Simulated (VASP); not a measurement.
# MgRh (Pm-3m) in VASP: notebook, part 2 of 2

VASP 6.6.1. The steps go on from the part before.

## 3. Relaxation of the atoms, r2SCAN

This run uses another cell than the first one, of 14.50 Å³/atom.

Input file POSCAR:

```
MgRh
1.0
    3.0725604300      0.0000000000      0.0000000000
    0.0000000000      3.0725604300      0.0000000000
    0.0000000000      0.0000000000      3.0725604300
Mg Rh
1 1
Direct
    0.0000000000      0.0000000000      0.0000000000
    0.5000000000      0.5000000000      0.5000000000
```

Input file INCAR.step1:

```
ALGO     = Normal         # electronic algorithm
EDIFF    = 1E-4           # SCF threshold, eV
ENCUT    = 520            # plane-wave cutoff, eV
GGA      = PE             # functional
ISMEAR   = -1             # smearing method
LASPH    = True           # aspherical terms in the spheres
LCHARG   = False          # write CHGCAR
LREAL    = False          # projectors in reciprocal space
LWAVE    = True           # write WAVECAR
NELM     = 100            # most SCF steps
PREC     = Accurate       # precision mode
SIGMA    = 0.1            # smearing width, eV
```

Input file INCAR.step2:

```
ALGO     = Normal         # electronic algorithm
EDIFF    = 1E-6           # SCF threshold, eV
EDIFFG   = -0.01          # ionic threshold
ENCUT    = 520            # plane-wave cutoff, eV
IBRION   = 2              # ionic algorithm
ISIF     = 2              # what is computed and relaxed
ISMEAR   = -1             # smearing method
ISTART   = 1            
LASPH    = True           # aspherical terms in the spheres
LCHARG   = False          # write CHGCAR
LMIXTAU  = True         
LREAL    = False          # projectors in reciprocal space
LWAVE    = False          # write WAVECAR
METAGGA  = R2SCAN         # meta-GGA
NELM     = 100            # most SCF steps
NSW      = 50             # ionic steps
PREC     = Accurate       # precision mode
SIGMA    = 0.1            # smearing width, eV
```

Input file KPOINTS:

```
k-points
0
Gamma
  11 11 11
```

Potentials or basis: VASP PAW PBE potentials, release 64 (Mg, Rh_pv).

Run with:

```
$ cat potpaw_PBE.64/Mg/POTCAR potpaw_PBE.64/Rh_pv/POTCAR > POTCAR
$ cp INCAR.step1 INCAR
$ mpirun -np 1 vasp_std > vasp.out
$ cp INCAR.step2 INCAR
$ mpirun -np 1 vasp_std > vasp.out
```

OUTCAR:

```text
EDIFF = 1E-6
   EDIFFG = -0.01
   ENCUT = 520
   IBRION = 2
   ISIF = 2
   ISMEAR = -1
   ISTART = 1
   LASPH = True
   LREAL = False
   METAGGA = R2SCAN
   NELM = 100
   NSW = 50
   PREC = Accurate

 ion  position               nearest neighbor table
   1  0.000  0.000  0.000-   2 2.66   2 2.66   2 2.66   2 2.66   2 2.66   2 2.66   2 2.66   2 2.66

   2  0.500  0.500  0.500-   1 2.66   1 2.66   1 2.66   1 2.66   1 2.66   1 2.66   1 2.66   1 2.66

  LATTYP: Found a simple cubic cell.
 ALAT       =     3.0725604300

  Lattice vectors:

 A1 = (   3.0725604300,   0.0000000000,   0.0000000000)
 A2 = (   0.0000000000,   3.0725604300,   0.0000000000)
 A3 = (   0.0000000000,   0.0000000000,   3.0725604300)

Analysis of symmetry for initial positions (statically):
=====================================================================
 Subroutine PRICEL returns:
 Original cell was already a primitive cell.

 Routine SETGRP: Setting up the symmetry group for a
 simple cubic supercell.

 Subroutine GETGRP returns: Found 48 space group operations
 (whereof 48 operations were pure point group operations)
 out of a pool of 48 trial point group operations.

The static configuration has the point symmetry O_h .

Analysis of symmetry for dynamics (positions and initial velocities):
=====================================================================
 Subroutine PRICEL returns:
 Original cell was already a primitive cell.

 Routine SETGRP: Setting up the symmetry group for a
 simple cubic supercell.

 Subroutine GETGRP returns: Found 48 space group operations
 (whereof 48 operations were pure point group operations)
 out of a pool of 48 trial point group operations.

The dynamic configuration has the point symmetry O_h .

 Subroutine INISYM returns: Found 48 space group operations
 (whereof 48 operations are pure point group operations),
 and found     1 'primitive' translations

----------------------------------------------------------------------------------------

                                     Primitive cell

  volume of cell :      29.0069
[... 121 lines left out ...]
 non-spin polarized calculation
  energy-cutoff  :      520.00
  volume of cell :       29.01
 maximum number of plane-waves:       800
 NGX is ok and might be reduce to    24
   NGX = 11   NGY = 11   NGZ = 11

 number of electron      17.0000008 magnetization

 Free energy of the ion-electron system (eV)
  ---------------------------------------------------
  ext. energy  EPLUGINS =         0.00000000
  ---------------------------------------------------
  free energy    TOTEN  =       -29.26458358 eV

  energy without entropy =      -29.22723941  energy(sigma->0) =      -29.24591149

 E-fermi :   6.8896     XC(G=0): -12.7030

 val. band max:        6.8808135795   @ k =   0.3636   0.3636   0.1818
 cond. band min:       6.9915266431   @ k =   0.4545   0.3636   0.0000
 fundamental gap:      0.1107130636
 Fermi energy:         6.8896394256

 k-point     1 :       0.0000    0.0000    0.0000
  band No.  band energies     occupation
      1     -39.7194      2.00000
      2     -39.7194      2.00000
      3     -39.7194      2.00000
      4      -0.5591      2.00000
      5       3.7569      2.00000
      6       3.7569      2.00000
      7       6.5953      1.89992
      8       6.5953      1.89992
      9       6.5953      1.89992
     10      15.9190      0.00000
     11      15.9190      0.00000
     12      15.9190      0.00000
[... 331 lines left out ...]
 k-point    24 :       0.2727    0.0909    0.0909
  band No.  band energies     occupation
      1     -39.7829      2.00000
      2     -39.7227      2.00000
      3     -39.7223      2.00000
      4       1.0425      2.00000
      5       4.1938      2.00000
      6       4.3361      2.00000
      7       5.7705      1.99997
      8       5.8643      1.99993
      9       6.4677      1.97102
     10      11.4407      0.00000
     11      16.0760      0.00000
     12      16.8507      0.00000

 [... further k-points ...]

------------------------ aborting loop because EDIFF is reached ----------------------------------------

  FORCE on cell =-STRESS in cart. coord.  units (eV):
  Direction    XX          YY          ZZ          XY          YZ          ZX
  --------------------------------------------------------------------------------------
  -------------------------------------------------------------------------------------
  Total        0.4093403      0.4093403      0.4093403      0.0000000     -0.0000000     -0.0000000
  in kB       22.6096451     22.6096451     22.6096451      0.0000000     -0.0000000     -0.0000000
  external PRESSURE =      22.6096451 kB  Pullay stress =       0.0000000 kB

 VOLUME and BASIS-vectors are now :
 -----------------------------------------------------------------------------
  energy-cutoff  :      520.00
  volume of cell :       29.01
      direct lattice vectors                 reciprocal lattice vectors
     3.072560430  0.000000000  0.000000000     0.325461459  0.000000000  0.000000000
     0.000000000  3.072560430  0.000000000     0.000000000  0.325461459  0.000000000
     0.000000000  0.000000000  3.072560430     0.000000000  0.000000000  0.325461459

 POSITION                                       TOTAL-FORCE (eV/Angst)
 -----------------------------------------------------------------------------------
      0.00000      0.00000      0.00000         0.000000      0.000000      0.000000
      1.53628      1.53628      1.53628         0.000000      0.000000      0.000000
 -----------------------------------------------------------------------------------
    total drift:                                0.000000     -0.000000     -0.000000

  FREE ENERGIE OF THE ION-ELECTRON SYSTEM (eV)
  ---------------------------------------------------
  free  energy   TOTEN  =       -29.2645835795 eV

  energy  without entropy=      -29.2272394061  energy(sigma->0) =      -29.24591149

 reached required accuracy - stopping structural energy minimisation
```

Wall time 31 s (1 thread of AMD EPYC 9R45 (Zen 5), shared host); peak memory 0.13 GiB.

Results:

```yaml
Free_energy: -29.2646 eV
Pressure_after_relaxing: 2.3 GPa
Band_gap_on_the_k_mesh: zero (an odd number of electrons rules out a gap without spin polarisation)
```

Final structure:
```cif
data_structure
_symmetry_space_group_name_H-M 'P 1'
_symmetry_Int_Tables_number 1
_cell_length_a 3.0726
_cell_length_b 3.0726
_cell_length_c 3.0726
_cell_angle_alpha 90.000
_cell_angle_beta 90.000
_cell_angle_gamma 90.000
_cell_volume 29.01
loop_
_atom_site_label
_atom_site_type_symbol
_atom_site_fract_x
_atom_site_fract_y
_atom_site_fract_z
_atom_site_occupancy
Mg1 Mg 0.00000 0.00000 0.00000 1
Rh1 Rh 0.50000 0.50000 0.50000 1
```

Levels at points of the mesh, in eV from the Fermi level:
```tsv
k point	band 6	band 7	band 8	band 9	band 10	band 11	band 12
(0.00, 0.00, 0.00)	-3.13	-0.29	-0.29	-0.29	9.03	9.03	9.03
```

Caveat: the relaxation stopped at its first step, so nothing moved; the PAW data sets were made with another functional, which shifts forces and pressure a little.

## 4. Relaxation of the atoms, r2SCAN

This run uses another cell than the first one, of 14.80 Å³/atom.

Input file POSCAR:

```
MgRh
1.0
    3.0933216000      0.0000000000      0.0000000000
    0.0000000000      3.0933216000      0.0000000000
    0.0000000000      0.0000000000      3.0933216000
Mg Rh
1 1
Direct
    0.0000000000      0.0000000000      0.0000000000
    0.5000000000      0.5000000000      0.5000000000
```

Input file INCAR.step1:

```
SYSTEM = MgRh
ALGO = Normal
EDIFF = 1E-4
ENCUT = 520
GGA = PE
ISMEAR = -1
LASPH = .TRUE.
LCHARG = .FALSE.
LREAL = .FALSE.
LWAVE = .TRUE.
NELM = 100
PREC = Accurate
SIGMA = 0.1
```

Input file INCAR.step2:

```
SYSTEM = MgRh
ALGO = Normal
EDIFF = 1E-6
EDIFFG = -0.01
ENCUT = 520
IBRION = 2
ISIF = 2
ISMEAR = -1
ISTART = 1
LASPH = .TRUE.
LCHARG = .FALSE.
LMIXTAU = .TRUE.
LREAL = .FALSE.
LWAVE = .FALSE.
METAGGA = R2SCAN
NELM = 100
NSW = 50
PREC = Accurate
SIGMA = 0.1
```

Input file KPOINTS:

```
k-points
0
G
  11 11 11
  0 0 0
```

Run with:

```
$ cat potpaw_PBE.64/Mg/POTCAR potpaw_PBE.64/Rh_pv/POTCAR > POTCAR
$ cp INCAR.step1 INCAR
$ mpirun -np 1 vasp_std > vasp.out
$ cp INCAR.step2 INCAR
$ mpirun -np 1 vasp_std > vasp.out
```

It took 32 s on 1 thread of AMD EPYC 9R45 (Zen 5), shared host; peak memory 0.13 GiB.

The run converged. Its results:

- Free energy: -29.2681 eV
- Pressure after relaxing: -0.4 GPa
- Band gap on the k mesh: zero (an odd number of electrons rules out a gap without spin polarisation)

Final structure:
```
Mg Rh
1.0
     3.09332    0.00000    0.00000
     0.00000    3.09332    0.00000
     0.00000    0.00000    3.09332
Mg Rh
1 1
Cartesian
  0.0000 0.0000 0.0000
  1.5467 1.5467 1.5467
```

Levels at points of the mesh, in eV from the Fermi level:
| k point | band 7 | band 8 | band 9 | band 10 | band 11 | band 12 |
| --- | --- | --- | --- | --- | --- | --- |
| (0.00, 0.00, 0.00) | -0.29 | -0.29 | -0.29 | 8.90 | 8.90 | 8.90 |

Caveat: the relaxation stopped at its first step, so nothing moved; the PAW data sets were made with another functional, which shifts forces and pressure a little.

## 5. Summary

```tsv
cell	gap on the mesh (eV)	pressure (GPa)
atoms relaxed from a = 3.052 Å, 2 atoms	none	5.3
atoms relaxed from a = 3.073 Å, 2 atoms	none	2.3
atoms relaxed from a = 3.093 Å, 2 atoms	none	-0.4
```

Alike in all rows: task relaxation of the atoms; level r2SCAN; potentials or basis VASP PAW PBE potentials, release 64 (Mg, Rh_pv); no spin polarisation; k mesh 11 × 11 × 11; cutoff (eV) 520; smearing fermi-dirac 0.1 eV.

Caveats: the relaxation stopped at its first step, so nothing moved; the PAW data sets were made with another functional, which shifts forces and pressure a little.

Absolute energies hang on the potentials; compare differences alone.

The gap in the log of VASP goes by the Fermi energy; the results here count the filled bands.